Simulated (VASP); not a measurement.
# Rb2LiBiF6 (Fm-3m) in VASP: single point with PBEsol

Aim: the single point of Rb2LiBiF6 with PBEsol.

Everything below comes from runs of VASP 6.6.1. Logs are shortened: lines on timing, memory, paths and dates and some standing lists are left out, and cuts for length are marked.

## Step 1: The cell of the first run

It takes space group Fm-3m (No. 225, cubic). The conventional cell has a = 8.853 Å, b = 8.853 Å, c = 8.853 Å, α = 90.00°, β = 90.00°, γ = 90.00°. Within 4.1 Å of Rb (site symmetry -43m) lie 12 F at 3.13 Å and 4 Li at 3.83 Å and 4 Bi at 3.83 Å. Within 2.8 Å of Li (site symmetry m-3m) lie 6 F at 2.15 Å. Within 3.0 Å of Bi (site symmetry m-3m) lie 6 F at 2.28 Å. Within 2.8 Å of F (site symmetry 4mm) lie 1 Li at 2.15 Å and 1 Bi at 2.28 Å.

## Step 2: Single point, PBEsol

The input, INCAR:

```
PREC = Accurate ; ENCUT = 750
EDIFF = 1E-6 ; ISMEAR = 0
SIGMA = 0.01 ; LREAL = F
LASPH = T ; NELM = 120
ALGO = Normal ; ISIF = 2
LWAVE = F ; LCHARG = F
GGA = PS ; NBANDS = 50
GGA_COMPAT = F
```

The input, KPOINTS:

```
Automatic mesh
0
Gamma
  4 4 4
```

The input, POSCAR:

```
Rb2LiBiF6
1.0
    6.2601870000      0.0000000000      0.0000000000
    3.1300935000      5.4214809744      0.0000000000
    3.1300935000      1.8071603248      5.1114212815
Rb Li Bi F
2 1 1 6
Direct
    0.2500000000      0.2500000000      0.2500000000
    0.7500000000      0.7500000000      0.7500000000
    0.5000000000      0.5000000000      0.5000000000
    0.0000000000      0.0000000000      0.0000000000
    0.2575140000      0.2575140000      0.7424860000
    0.2575140000      0.7424860000      0.7424860000
    0.7424860000      0.7424860000      0.2575140000
    0.2575140000      0.7424860000      0.2575140000
    0.7424860000      0.2575140000      0.7424860000
    0.7424860000      0.2575140000      0.2575140000
```

Potentials or basis: VASP PAW PBE potentials, release 64 (Rb_sv, Li_sv, Bi_d, F).

On the command line:

```sh
> cat potpaw_PBE.64/Rb_sv/POTCAR potpaw_PBE.64/Li_sv/POTCAR potpaw_PBE.64/Bi_d/POTCAR potpaw_PBE.64/F/POTCAR > POTCAR
> mpirun -np 1 vasp_std > vasp.out
```

OUTCAR:

```text
PREC = Accurate
   ENCUT = 750
   EDIFF = 1E-6
   ISMEAR = 0
   LREAL = F
   LASPH = T
   NELM = 120
   ISIF = 2
   GGA = PS

 ion  position               nearest neighbor table
   1  0.250  0.250  0.250-   7 3.13   8 3.13   8 3.13   7 3.13  10 3.13  10 3.13   6 3.13   6 3.13
                             9 3.13   5 3.13   5 3.13   9 3.13   4 3.83   3 3.83   3 3.83   4 3.83
   2  0.750  0.750  0.750-   5 3.13   9 3.13   5 3.13   9 3.13   6 3.13   6 3.13  10 3.13  10 3.13
                             7 3.13   8 3.13   7 3.13   8 3.13   3 3.83   4 3.83   3 3.83   4 3.83
   3  0.500  0.500  0.500-   6 2.15  10 2.15   7 2.15   8 2.15   9 2.15   5 2.15   1 3.83   2 3.83
                             1 3.83   2 3.83   1 3.83   2 3.83   1 3.83   2 3.83
   4  0.000  0.000  0.000-   6 2.28  10 2.28   7 2.28   8 2.28   9 2.28   5 2.28   2 3.83   1 3.83
                             2 3.83   1 3.83   1 3.83   2 3.83   2 3.83   1 3.83
   5  0.258  0.258  0.742-   3 2.15   4 2.28   2 3.13   2 3.13   1 3.13   1 3.13
   6  0.258  0.742  0.742-   3 2.15   4 2.28   2 3.13   2 3.13   1 3.13   1 3.13
   7  0.742  0.742  0.258-   3 2.15   4 2.28   1 3.13   1 3.13   2 3.13   2 3.13
   8  0.258  0.742  0.258-   3 2.15   4 2.28   1 3.13   1 3.13   2 3.13   2 3.13
   9  0.742  0.258  0.742-   3 2.15   4 2.28   2 3.13   2 3.13   1 3.13   1 3.13
  10  0.742  0.258  0.258-   3 2.15   4 2.28   1 3.13   1 3.13   2 3.13   2 3.13

  LATTYP: Found a face centered cubic cell.
 ALAT       =     8.8532413583

  Lattice vectors:

 A1 = (   6.2601870000,   0.0000000000,   0.0000000000)
 A2 = (   3.1300935000,   5.4214809744,   0.0000000000)
 A3 = (   3.1300935000,   1.8071603248,   5.1114212815)

Analysis of symmetry for initial positions (statically):
=====================================================================
 Subroutine PRICEL returns:
 Original cell was already a primitive cell.

 Routine SETGRP: Setting up the symmetry group for a
 face centered cubic supercell.

 Subroutine GETGRP returns: Found 48 space group operations
 (whereof 48 operations were pure point group operations)
 out of a pool of 48 trial point group operations.

The static configuration has the point symmetry O_h .

Analysis of symmetry for dynamics (positions and initial velocities):
=====================================================================
 Subroutine PRICEL returns:
 Original cell was already a primitive cell.

 Routine SETGRP: Setting up the symmetry group for a
 face centered cubic supercell.

 Subroutine GETGRP returns: Found 48 space group operations
 (whereof 48 operations were pure point group operations)
 out of a pool of 48 trial point group operations.

The dynamic configuration has the point symmetry O_h .

 Subroutine INISYM returns: Found 48 space group operations
 (whereof 48 operations are pure point group operations),
 and found     1 'primitive' translations

----------------------------------------------------------------------------------------

                                     Primitive cell

  volume of cell :     173.4790

  direct lattice vectors                    reciprocal lattice vectors
     6.260187000  0.000000000  0.000000000     0.159739637 -0.092225723 -0.065213434
     3.130093500  5.421480974  0.000000000     0.000000000  0.184451445 -0.065213434
     3.130093500  1.807160325  5.111421282     0.000000000  0.000000000  0.195640301

  length of vectors
     6.260187000  6.260187000  6.260187000     0.195640301  0.195640301  0.195640301

  position of ions in fractional coordinates (direct lattice)
     0.250000000  0.250000000  0.250000000
     0.750000000  0.750000000  0.750000000
     0.500000000  0.500000000  0.500000000
     0.000000000  0.000000000  0.000000000
     0.257514000  0.257514000  0.742486000
     0.257514000  0.742486000  0.742486000
     0.742486000  0.742486000  0.257514000
     0.257514000  0.742486000  0.257514000
     0.742486000  0.257514000  0.742486000
     0.742486000  0.257514000  0.257514000

  ion indices of the primitive-cell ions
   primitive index   ion index
                 1           1
                 2           2
                 3           3
                 4           4
                 5           5
                 6           6
                 7           7
                 8           8
                 9           9
                10          10

----------------------------------------------------------------------------------------

 KPOINTS: Automatic mesh

Automatic generation of k-mesh.
 Grid dimensions read from file:
 generate k-points for:    4    4    4

 Generating k-lattice:

  Cartesian coordinates                     Fractional coordinates (reciprocal lattice)
     0.039934909 -0.023056431 -0.016303358     0.250000000  0.000000000 -0.000000000
     0.000000000  0.046112861 -0.016303358     0.000000000  0.250000000  0.000000000
     0.000000000  0.000000000  0.048910075     0.000000000  0.000000000  0.250000000

  Length of vectors
     0.048910075  0.048910075  0.048910075

  Shift w.r.t. Gamma in fractional coordinates (k-lattice)
     0.000000000  0.000000000  0.000000000

 Subroutine IBZKPT returns following result:
 ===========================================

 Found      8 irreducible k-points:

 Following reciprocal coordinates:
            Coordinates               Weight
  0.000000  0.000000  0.000000      1.000000
  0.250000  0.000000  0.000000      8.000000
  0.500000  0.000000  0.000000      4.000000
  0.250000  0.250000 -0.000000      6.000000
  0.500000  0.250000  0.000000     24.000000
 -0.250000  0.250000 -0.000000     12.000000
  0.500000  0.500000 -0.000000      3.000000
 -0.250000  0.500000  0.250000      6.000000
   k-points           NKPTS =      8   k-points in BZ     NKDIM =      8   number of bands    NBANDS=     50
   number of dos      NEDOS =    301   number of ions     NIONS =     10
   total plane-waves  NPLWV = 175616
   dimension x,y,z NGX =    56 NGY =   56 NGZ =   56
   dimension x,y,z NGXF=   112 NGYF=  112 NGZF=  112
   ions per type =               2   1   1   6
   NGX,Y,Z   is equivalent  to a cutoff of  14.87, 14.87, 14.87 a.u.
   NGXF,Y,Z  is equivalent  to a cutoff of  29.74, 29.74, 29.74 a.u.
 SYSTEM =  unknown system
   PREC   = accura    normal or accurate (medium, high low for compatibility)
   ISTART =      0    job   : 0-new  1-cont  2-samecut
   ICHARG =      2    charge: 1-file 2-atom 10-const
   ISPIN  =      1    spin polarized calculation?
   LNONCOLLINEAR =      F non collinear calculations
   LSORBIT =      F    spin-orbit coupling
   LASPH  =      T    aspherical Exc in radial PAW
   ENCUT  =  750.0 eV  55.12 Ry    7.42 a.u.  13.98 13.98 13.98*2*pi/ulx,y,z
   NELM   =    120;   NELMIN=  2; NELMDL= -5     # of ELM steps
   EDIFF  = 0.1E-05   stopping-criterion for ELM
   LREAL  =      F    real-space projection
   EDIFFG = 0.1E-04   stopping-criterion for IOM
   NSW    =      0    number of steps for IOM
   IBRION =     -1    ionic relax: 0-MD 1-quasi-New 2-CG
   NFREE  =      0    steps in history (QN), initial steepest desc. (CG)
   ISIF   =      2    stress and relaxation
   ISYM   =      2    0-nonsym 1-usesym 2-fastsym
   POTIM  = 0.5000    time-step for ionic-motion
   TEBEG  =    0.0;   TEEND  =   0.0 temperature during run
   PSTRESS=    0.0 pullay stress
   NELECT =      78.0000    total number of electrons
   NUPDOWN=      -1.0000    fix difference up-down
   EMIN   =  10.00;   EMAX   =-10.00  energy-range for DOS
   EFERMI =   0.00;   METHOD = LEGACY
   ISMEAR =     0;   SIGMA  =   0.01  broadening in eV -4-tet -1-fermi 0-gaus
   EFERMI_NEDOS =   21; number of points for ismear=-14 and -15
   IALGO  =     38    algorithm
   IMIX   =      4    mixing-type and parameters
     AMIX     =   0.40;   BMIX     =  1.00
     AMIX_MAG =   1.60;   BMIX_MAG =  1.00
  volume/ion in A,a.u.               =      17.35       117.07
  Fermi-wavevector in a.u.,A,eV,Ry     =   1.254173  2.370043 21.401277  1.572950
  Thomas-Fermi vector in A             =   2.387990
   LORBIT       =      0    0 simple, 1 ext, 2 COOP (PROOUT), +10 PAW based schemes
   GGA     = PS    functional components
   LHFCALC =     F    Hartree Fock is set to
   AEXX    =    0.0000 exact exchange contribution
   IVDW    =     0    specifies the selected vdW correction
   LEPSILON=     F    determine dielectric tensor
   LRPA    =     F    only Hartree local field effects (RPA)
 non-spin polarized calculation
 Gauss-broadening in eV      SIGMA  =   0.01
  energy-cutoff  :      750.00
  volume of cell :      173.48
 maximum number of plane-waves:      8144
   NGX = 27   NGY = 27   NGZ = 27

 number of electron      77.9999987 magnetization

 Free energy of the ion-electron system (eV)
  ---------------------------------------------------
  ext. energy  EPLUGINS =         0.00000000
  ---------------------------------------------------
  free energy    TOTEN  =       -46.64777956 eV

  energy without entropy =      -46.64777956  energy(sigma->0) =      -46.64777956

 E-fermi :  -0.2595     XC(G=0):  -9.0352

 val. band max:       -0.3191418621   @ k =   0.5000   0.5000  -0.0000
 cond. band min:       4.5578982044   @ k =   0.2500   0.0000   0.0000
 fundamental gap:      4.8770400665
 Fermi energy:        -0.2595454085

 k-point     1 :       0.0000    0.0000    0.0000
  band No.  band energies     occupation
      1     -42.2299      2.00000
      2     -24.4431      2.00000
      3     -24.3986      2.00000
      4     -22.1627      2.00000
      5     -22.1627      2.00000
      6     -21.5919      2.00000
[... 42 lines left out ...]
     49       9.9829      0.00000
     50       9.9834      0.00000
[... 369 lines left out ...]
     49       9.7911      0.00000
     50       9.8974      0.00000

------------------------ aborting loop because EDIFF is reached ----------------------------------------

  FORCE on cell =-STRESS in cart. coord.  units (eV):
  Direction    XX          YY          ZZ          XY          YZ          ZX
  --------------------------------------------------------------------------------------
  -------------------------------------------------------------------------------------
  Total       -2.7889079     -2.7889079     -2.7889079     -0.0000000     -0.0000000     -0.0000000
  in kB      -25.7571511    -25.7571511    -25.7571511     -0.0000000     -0.0000000     -0.0000000
  external PRESSURE =     -25.7571511 kB  Pullay stress =       0.0000000 kB

 VOLUME and BASIS-vectors are now :
 -----------------------------------------------------------------------------
  energy-cutoff  :      750.00
  volume of cell :      173.48
      direct lattice vectors                 reciprocal lattice vectors
     6.260187000  0.000000000  0.000000000     0.159739637 -0.092225723 -0.065213434
     3.130093500  5.421480974  0.000000000     0.000000000  0.184451445 -0.065213434
     3.130093500  1.807160325  5.111421282     0.000000000  0.000000000  0.195640301

 POSITION                                       TOTAL-FORCE (eV/Angst)
 -----------------------------------------------------------------------------------
      3.13009      1.80716      1.27786        -0.000000      0.000000     -0.000000
      9.39028      5.42148      3.83357        -0.000000      0.000000     -0.000000
      6.26019      3.61432      2.55571        -0.000000      0.000000     -0.000000
      0.00000      0.00000      0.00000        -0.000000      0.000000     -0.000000
      4.74218      2.73790      3.79516        -0.096756     -0.055862      0.079001
      6.26019      5.36716      3.79516        -0.000000      0.111724      0.079001
      7.77819      4.49074      1.31626         0.096756      0.055862     -0.079001
      4.74218      4.49074      1.31626        -0.096756      0.055862     -0.079001
      7.77819      2.73790      3.79516         0.096756     -0.055862      0.079001
      6.26019      1.86148      1.31626         0.000000     -0.111724     -0.079001
 -----------------------------------------------------------------------------------
    total drift:                                0.000000      0.000000      0.000000

  FREE ENERGIE OF THE ION-ELECTRON SYSTEM (eV)
  ---------------------------------------------------
  free  energy   TOTEN  =       -46.6477795573 eV

  energy  without entropy=      -46.6477795573  energy(sigma->0) =      -46.64777956
```

It took 4.3 min on 1 thread of Intel Xeon 8481C, shared host; peak memory 0.48 GiB.

What came out:

- Free energy: -46.6478 eV
- Pressure: -2.6 GPa
- Largest force: 0.137 eV/Å
- Band gap on the k mesh: 4.88 eV (least direct gap 5.14 eV)

Forces on the atoms (eV/Å):
```
Rb   0.000  0.000  0.000
Rb   0.000  0.000  0.000
Li   0.000  0.000  0.000
Bi   0.000  0.000  0.000
F   -0.097 -0.056  0.079
F    0.000  0.112  0.079
F    0.097  0.056 -0.079
F   -0.097  0.056 -0.079
F    0.097 -0.056  0.079
F    0.000 -0.112 -0.079
```

Levels at points of the mesh, in eV from the valence-band top:
```tsv
k point	band 37	band 38	band 39	band 40	band 41	band 42
(0.00, 0.00, 0.00)	-1.49	-1.49	-0.84	4.97	4.97	4.97
(0.50, 0.00, 0.00)	-1.69	-1.69	-0.24	4.89	5.59	5.59
(0.50, 0.50, 0.00)	-1.91	-1.50	0.00	5.26	5.53	5.53
```

Caveat: the PAW data sets were made with another functional, which shifts forces and pressure a little; spin-orbit coupling is left out, which moves the levels of the heavy elements.
